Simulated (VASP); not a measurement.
# MgZn2 (P6_3/mmc) in VASP: single point with r2SCAN

Aim: the single point of MgZn2 with r2SCAN.

Everything below comes from runs of VASP 6.6.1. Logs are shortened: lines on timing, memory, paths and dates and some standing lists are left out, and cuts for length are marked.

## 1. The cell of the first run

It takes space group P6_3/mmc (No. 194, hexagonal). The conventional cell has a = 3.004 Å, b = 3.004 Å, c = 12.900 Å, α = 90.00°, β = 90.00°, γ = 120.00°. Within 3.7 Å of Mg (site symmetry -6m2) lie 6 Zn at 2.84 Å and 6 Mg at 3.00 Å. Zn (site symmetry 3m) has 9 Zn at 2.62 to 3.00 Å and 3 Mg at 2.84 Å within 3.5 Å.

## 2. Single point, r2SCAN

Contents of POSCAR:

```
MgZn2
1.0
    3.0044740502      0.0000000000      0.0000000000
   -1.5022370251      2.6019508524      0.0000000000
    0.0000000000      0.0000000000     12.9004570930
Mg Zn
2 4
Direct
    0.6666666667      0.3333333333      0.2500000000
    0.3333333333      0.6666666667      0.7500000000
    0.3333333333      0.6666666667      0.4238895169
    0.3333333333      0.6666666667      0.0761104831
    0.6666666667      0.3333333333      0.9238895169
    0.6666666667      0.3333333333      0.5761104831
```

Contents of INCAR.step1:

```
ALGO = Normal
EDIFF = 1E-4
ENCUT = 520
GGA = PE
ISMEAR = -1
LASPH = True
LCHARG = False
LREAL = False
LWAVE = True
NBANDS = 35
NELM = 100
PREC = Accurate
SIGMA = 0.1
```

Contents of INCAR.step2:

```
ALGO = Normal
EDIFF = 1E-7
ENCUT = 520
ISIF = 2
ISMEAR = -1
ISTART = 1
LASPH = True
LCHARG = False
LMIXTAU = True
LREAL = False
LWAVE = False
METAGGA = R2SCAN
NBANDS = 35
NELM = 100
PREC = Accurate
SIGMA = 0.1
```

Contents of KPOINTS:

```
k-points
0
Gamma
  10 10 2
```

Potentials or basis: VASP PAW PBE potentials, release 64 (Mg, Zn).

The run is started by

```bash
> cat potpaw_PBE.64/Mg/POTCAR potpaw_PBE.64/Zn/POTCAR > POTCAR
> cp INCAR.step1 INCAR
> mpirun -np 1 vasp_std > vasp.out
> cp INCAR.step2 INCAR
> mpirun -np 1 vasp_std > vasp.out
```

OUTCAR:

```text
EDIFF = 1E-7
   ENCUT = 520
   ISIF = 2
   ISMEAR = -1
   ISTART = 1
   LASPH = True
   LREAL = False
   METAGGA = R2SCAN
   NELM = 100
   PREC = Accurate

 ion  position               nearest neighbor table
   1  0.667  0.333  0.250-   3 2.84   4 2.84   3 2.84   4 2.84   3 2.84   4 2.84
   2  0.333  0.667  0.750-   5 2.84   6 2.84   5 2.84   6 2.84   5 2.84   6 2.84
   3  0.333  0.667  0.424-   6 2.62   6 2.62   6 2.62   1 2.84   1 2.84   1 2.84
   4  0.333  0.667  0.076-   5 2.62   5 2.62   5 2.62   1 2.84   1 2.84   1 2.84
   5  0.667  0.333  0.924-   4 2.62   4 2.62   4 2.62   2 2.84   2 2.84   2 2.84
   6  0.667  0.333  0.576-   3 2.62   3 2.62   3 2.62   2 2.84   2 2.84   2 2.84

  LATTYP: Found a hexagonal cell.
 ALAT       =     3.0044740502
 C/A-ratio  =     4.2937488817

  Lattice vectors:

 A1 = (   3.0044740502,   0.0000000000,   0.0000000000)
 A2 = (  -1.5022370251,   2.6019508524,   0.0000000000)
 A3 = (   0.0000000000,   0.0000000000,  12.9004570930)

Analysis of symmetry for initial positions (statically):
=====================================================================
 Subroutine PRICEL returns:
 Original cell was already a primitive cell.

 Routine SETGRP: Setting up the symmetry group for a
 hexagonal supercell.

 Subroutine GETGRP returns: Found 24 space group operations
 (whereof 12 operations were pure point group operations)
 out of a pool of 24 trial point group operations.

The static configuration has the point symmetry D_3d.
 The point group associated with its full space group is D_6h.

Analysis of symmetry for dynamics (positions and initial velocities):
=====================================================================
 Subroutine PRICEL returns:
 Original cell was already a primitive cell.

 Routine SETGRP: Setting up the symmetry group for a
 hexagonal supercell.

 Subroutine GETGRP returns: Found 24 space group operations
 (whereof 12 operations were pure point group operations)
 out of a pool of 24 trial point group operations.

The dynamic configuration has the point symmetry D_3d.
 The point group associated with its full space group is D_6h.

 Subroutine INISYM returns: Found 24 space group operations
 (whereof 12 operations are pure point group operations),
 and found     1 'primitive' translations

----------------------------------------------------------------------------------------

                                     Primitive cell

  volume of cell :     100.8492

  direct lattice vectors                    reciprocal lattice vectors
     3.004474050  0.000000000  0.000000000     0.332836957  0.192163507  0.000000000
    -1.502237025  2.601950852  0.000000000     0.000000000  0.384327013  0.000000000
     0.000000000  0.000000000 12.900457093     0.000000000  0.000000000  0.077516633

  length of vectors
     3.004474050  3.004474050 12.900457093     0.384327013  0.384327013  0.077516633

  position of ions in fractional coordinates (direct lattice)
     0.666666667  0.333333333  0.250000000
     0.333333333  0.666666667  0.750000000
     0.333333333  0.666666667  0.423889517
     0.333333333  0.666666667  0.076110483
     0.666666667  0.333333333  0.923889517
     0.666666667  0.333333333  0.576110483

  ion indices of the primitive-cell ions
   primitive index   ion index
                 1           1
                 2           2
                 3           3
                 4           4
                 5           5
                 6           6

----------------------------------------------------------------------------------------

 KPOINTS: k-points

Automatic generation of k-mesh.
 Grid dimensions read from file:
 generate k-points for:   10   10    2

 Generating k-lattice:

  Cartesian coordinates                     Fractional coordinates (reciprocal lattice)
     0.033283696  0.019216351  0.000000000     0.100000000 -0.000000000  0.000000000
     0.000000000  0.038432701  0.000000000     0.000000000  0.100000000  0.000000000
     0.000000000  0.000000000  0.038758317     0.000000000  0.000000000  0.500000000

  Length of vectors
     0.038432701  0.038432701  0.038758317

  Shift w.r.t. Gamma in fractional coordinates (k-lattice)
     0.000000000  0.000000000  0.000000000

 Subroutine IBZKPT returns following result:
 ===========================================

 Found     28 irreducible k-points:

 Following reciprocal coordinates:
            Coordinates               Weight
  0.000000  0.000000  0.000000      1.000000
  0.100000  0.000000  0.000000      6.000000
  0.200000  0.000000  0.000000      6.000000
  0.300000  0.000000  0.000000      6.000000
  0.400000  0.000000  0.000000      6.000000
  0.500000  0.000000  0.000000      3.000000
[... 16 lines left out ...]
  0.300000  0.100000  0.500000     12.000000
  0.400000  0.100000  0.500000     12.000000
 [... further k-points ...]
   k-points           NKPTS =     28   k-points in BZ     NKDIM =     28   number of bands    NBANDS=     35
   number of dos      NEDOS =    301   number of ions     NIONS =      6
   total plane-waves  NPLWV =  55296
   dimension x,y,z NGX =    24 NGY =   24 NGZ =   96
   dimension x,y,z NGXF=    48 NGYF=   48 NGZF=  192
   ions per type =               2   4
   NGX,Y,Z   is equivalent  to a cutoff of  13.28, 13.28, 12.37 a.u.
   NGXF,Y,Z  is equivalent  to a cutoff of  26.56, 26.56, 24.74 a.u.
 SYSTEM =  unknown system
   PREC   = accura    normal or accurate (medium, high low for compatibility)
   ISTART =      1    job   : 0-new  1-cont  2-samecut
   ICHARG =      0    charge: 1-file 2-atom 10-const
   ISPIN  =      1    spin polarized calculation?
   LNONCOLLINEAR =      F non collinear calculations
   LSORBIT =      F    spin-orbit coupling
   LASPH  =      T    aspherical Exc in radial PAW
   ENCUT  =  520.0 eV  38.22 Ry    6.18 a.u.   5.59  5.59 23.99*2*pi/ulx,y,z
   NELM   =    100;   NELMIN=  2; NELMDL=  0     # of ELM steps
   EDIFF  = 0.1E-06   stopping-criterion for ELM
   LREAL  =      F    real-space projection
   EDIFFG = 0.1E-05   stopping-criterion for IOM
   NSW    =      0    number of steps for IOM
   IBRION =     -1    ionic relax: 0-MD 1-quasi-New 2-CG
   NFREE  =      0    steps in history (QN), initial steepest desc. (CG)
   ISIF   =      2    stress and relaxation
   ISYM   =      2    0-nonsym 1-usesym 2-fastsym
   POTIM  = 0.5000    time-step for ionic-motion
   TEBEG  =    0.0;   TEEND  =   0.0 temperature during run
   PSTRESS=    0.0 pullay stress
   NELECT =      52.0000    total number of electrons
   NUPDOWN=      -1.0000    fix difference up-down
   EMIN   =  10.00;   EMAX   =-10.00  energy-range for DOS
   EFERMI =   0.00;   METHOD = LEGACY
   ISMEAR =    -1;   SIGMA  =   0.10  broadening in eV -4-tet -1-fermi 0-gaus
   EFERMI_NEDOS =   21; number of points for ismear=-14 and -15
   IALGO  =     38    algorithm
   IMIX   =      4    mixing-type and parameters
     AMIX     =   0.40;   BMIX     =  1.00
     AMIX_MAG =   1.60;   BMIX_MAG =  1.00
  volume/ion in A,a.u.               =      16.81       113.43
  Fermi-wavevector in a.u.,A,eV,Ry     =   1.312759  2.480755 23.447419  1.723337
  Thomas-Fermi vector in A             =   2.443129
   LORBIT       =      0    0 simple, 1 ext, 2 COOP (PROOUT), +10 PAW based schemes
   METAGGA = R2SCAN    functional components
   LHFCALC =     F    Hartree Fock is set to
   AEXX    =    0.0000 exact exchange contribution
   IVDW    =     0    specifies the selected vdW correction
   LEPSILON=     F    determine dielectric tensor
   LRPA    =     F    only Hartree local field effects (RPA)
 non-spin polarized calculation
  energy-cutoff  :      520.00
  volume of cell :      100.85
 maximum number of plane-waves:      2759
 NGX is ok and might be reduce to    24
   NGX = 11   NGY = 11   NGZ = 47

 number of electron      51.9999968 magnetization

 Free energy of the ion-electron system (eV)
  ---------------------------------------------------
  ext. energy  EPLUGINS =         0.00000000
  ---------------------------------------------------
  free energy    TOTEN  =       -43.72476627 eV

  energy without entropy =      -43.66551890  energy(sigma->0) =      -43.69514258

 E-fermi :   3.0055     XC(G=0): -11.4094

 val. band max:        2.9387952265   @ k =   0.3000   0.2000   0.5000
 cond. band min:       3.0804932506   @ k =   0.4000   0.2000   0.5000
 fundamental gap:      0.1416980242
 Fermi energy:         3.0055060358

 k-point     1 :       0.0000    0.0000    0.0000
  band No.  band energies     occupation
      1      -6.8506      2.00000
      2      -6.3757      2.00000
      3      -5.3839      2.00000
      4      -5.3068      2.00000
      5      -4.9142      2.00000
      6      -4.8699      2.00000
[... 27 lines left out ...]
     34      15.8382      0.00000
     35      15.8382      0.00000

 k-point     2 :       0.1000    0.0000    0.0000
  band No.  band energies     occupation
      1      -6.6171      2.00000
      2      -6.1491      2.00000
      3      -5.2828      2.00000
      4      -5.2479      2.00000
      5      -5.0251      2.00000
      6      -4.9007      2.00000
[... 27 lines left out ...]
     34      14.4881      0.00000
     35      15.1110      0.00000

 k-point     3 :       0.2000    0.0000    0.0000
  band No.  band energies     occupation
      1      -5.9653      2.00000
      2      -5.5639      2.00000
      3      -5.1624      2.00000
      4      -5.1506      2.00000
      5      -5.0908      2.00000
      6      -4.9967      2.00000
[... 27 lines left out ...]
     34      12.3929      0.00000
     35      12.4881      0.00000
[... 723 lines left out ...]
 k-point    23 :       0.3000    0.1000    0.5000
  band No.  band energies     occupation
      1      -5.2154      2.00000
      2      -5.2154      2.00000
      3      -5.1746      2.00000
      4      -5.1746      2.00000
      5      -5.1155      2.00000
      6      -5.1155      2.00000
[... 27 lines left out ...]
     34       8.7520      0.00000
     35       9.9565      0.00000

 k-point    24 :       0.4000    0.1000    0.5000
  band No.  band energies     occupation
      1      -5.2362      2.00000
      2      -5.2362      2.00000
      3      -5.2127      2.00000
      4      -5.2127      2.00000
      5      -5.1736      2.00000
      6      -5.1736      2.00000
[... 27 lines left out ...]
     34       8.2081      0.00000
     35      10.0314      0.00000

 [... further k-points ...]

------------------------ aborting loop because EDIFF is reached ----------------------------------------

  FORCE on cell =-STRESS in cart. coord.  units (eV):
  Direction    XX          YY          ZZ          XY          YZ          ZX
  --------------------------------------------------------------------------------------
  -------------------------------------------------------------------------------------
  Total        0.0087303      0.0087303     -0.0302616      0.0000000      0.0000000      0.0000000
  in kB        0.1386970      0.1386970     -0.4807612      0.0000000      0.0000000      0.0000000
  external PRESSURE =      -0.0677890 kB  Pullay stress =       0.0000000 kB

 VOLUME and BASIS-vectors are now :
 -----------------------------------------------------------------------------
  energy-cutoff  :      520.00
  volume of cell :      100.85
      direct lattice vectors                 reciprocal lattice vectors
     3.004474050  0.000000000  0.000000000     0.332836957  0.192163507  0.000000000
    -1.502237025  2.601950852  0.000000000     0.000000000  0.384327013  0.000000000
     0.000000000  0.000000000 12.900457093     0.000000000  0.000000000  0.077516633

 POSITION                                       TOTAL-FORCE (eV/Angst)
 -----------------------------------------------------------------------------------
      1.50224      0.86732      3.22511         0.000000     -0.000000      0.000000
     -0.00000      1.73463      9.67534         0.000000      0.000000      0.000000
     -0.00000      1.73463      5.46837        -0.000000      0.000000     -0.036373
     -0.00000      1.73463      0.98186        -0.000000     -0.000000      0.036373
      1.50224      0.86732     11.91860        -0.000000      0.000000     -0.036373
      1.50224      0.86732      7.43209         0.000000      0.000000      0.036373
 -----------------------------------------------------------------------------------
    total drift:                               -0.000000      0.000000      0.000000

  FREE ENERGIE OF THE ION-ELECTRON SYSTEM (eV)
  ---------------------------------------------------
  free  energy   TOTEN  =       -43.7247662677 eV

  energy  without entropy=      -43.6655188974  energy(sigma->0) =      -43.69514258
```

Run time: 8.9 min. Hardware: 1 thread of Intel Xeon 8259CL, shared host; peak memory 0.29 GiB.

Results:

```yaml
Free_energy: -43.7248 eV
Pressure: 0.0 GPa
Largest_force: 0.036 eV/Å
Band_gap_on_the_k_mesh: zero (bands 26 and 27 overlap by 2.23 eV)
```

Forces on the atoms (eV/Å):
```
Mg   0.000  0.000  0.000
Mg   0.000  0.000  0.000
Zn   0.000  0.000 -0.036
Zn   0.000  0.000  0.036
Zn   0.000  0.000 -0.036
Zn   0.000  0.000  0.036
```

Caveat: the PAW data sets were made with another functional, which shifts forces and pressure a little.
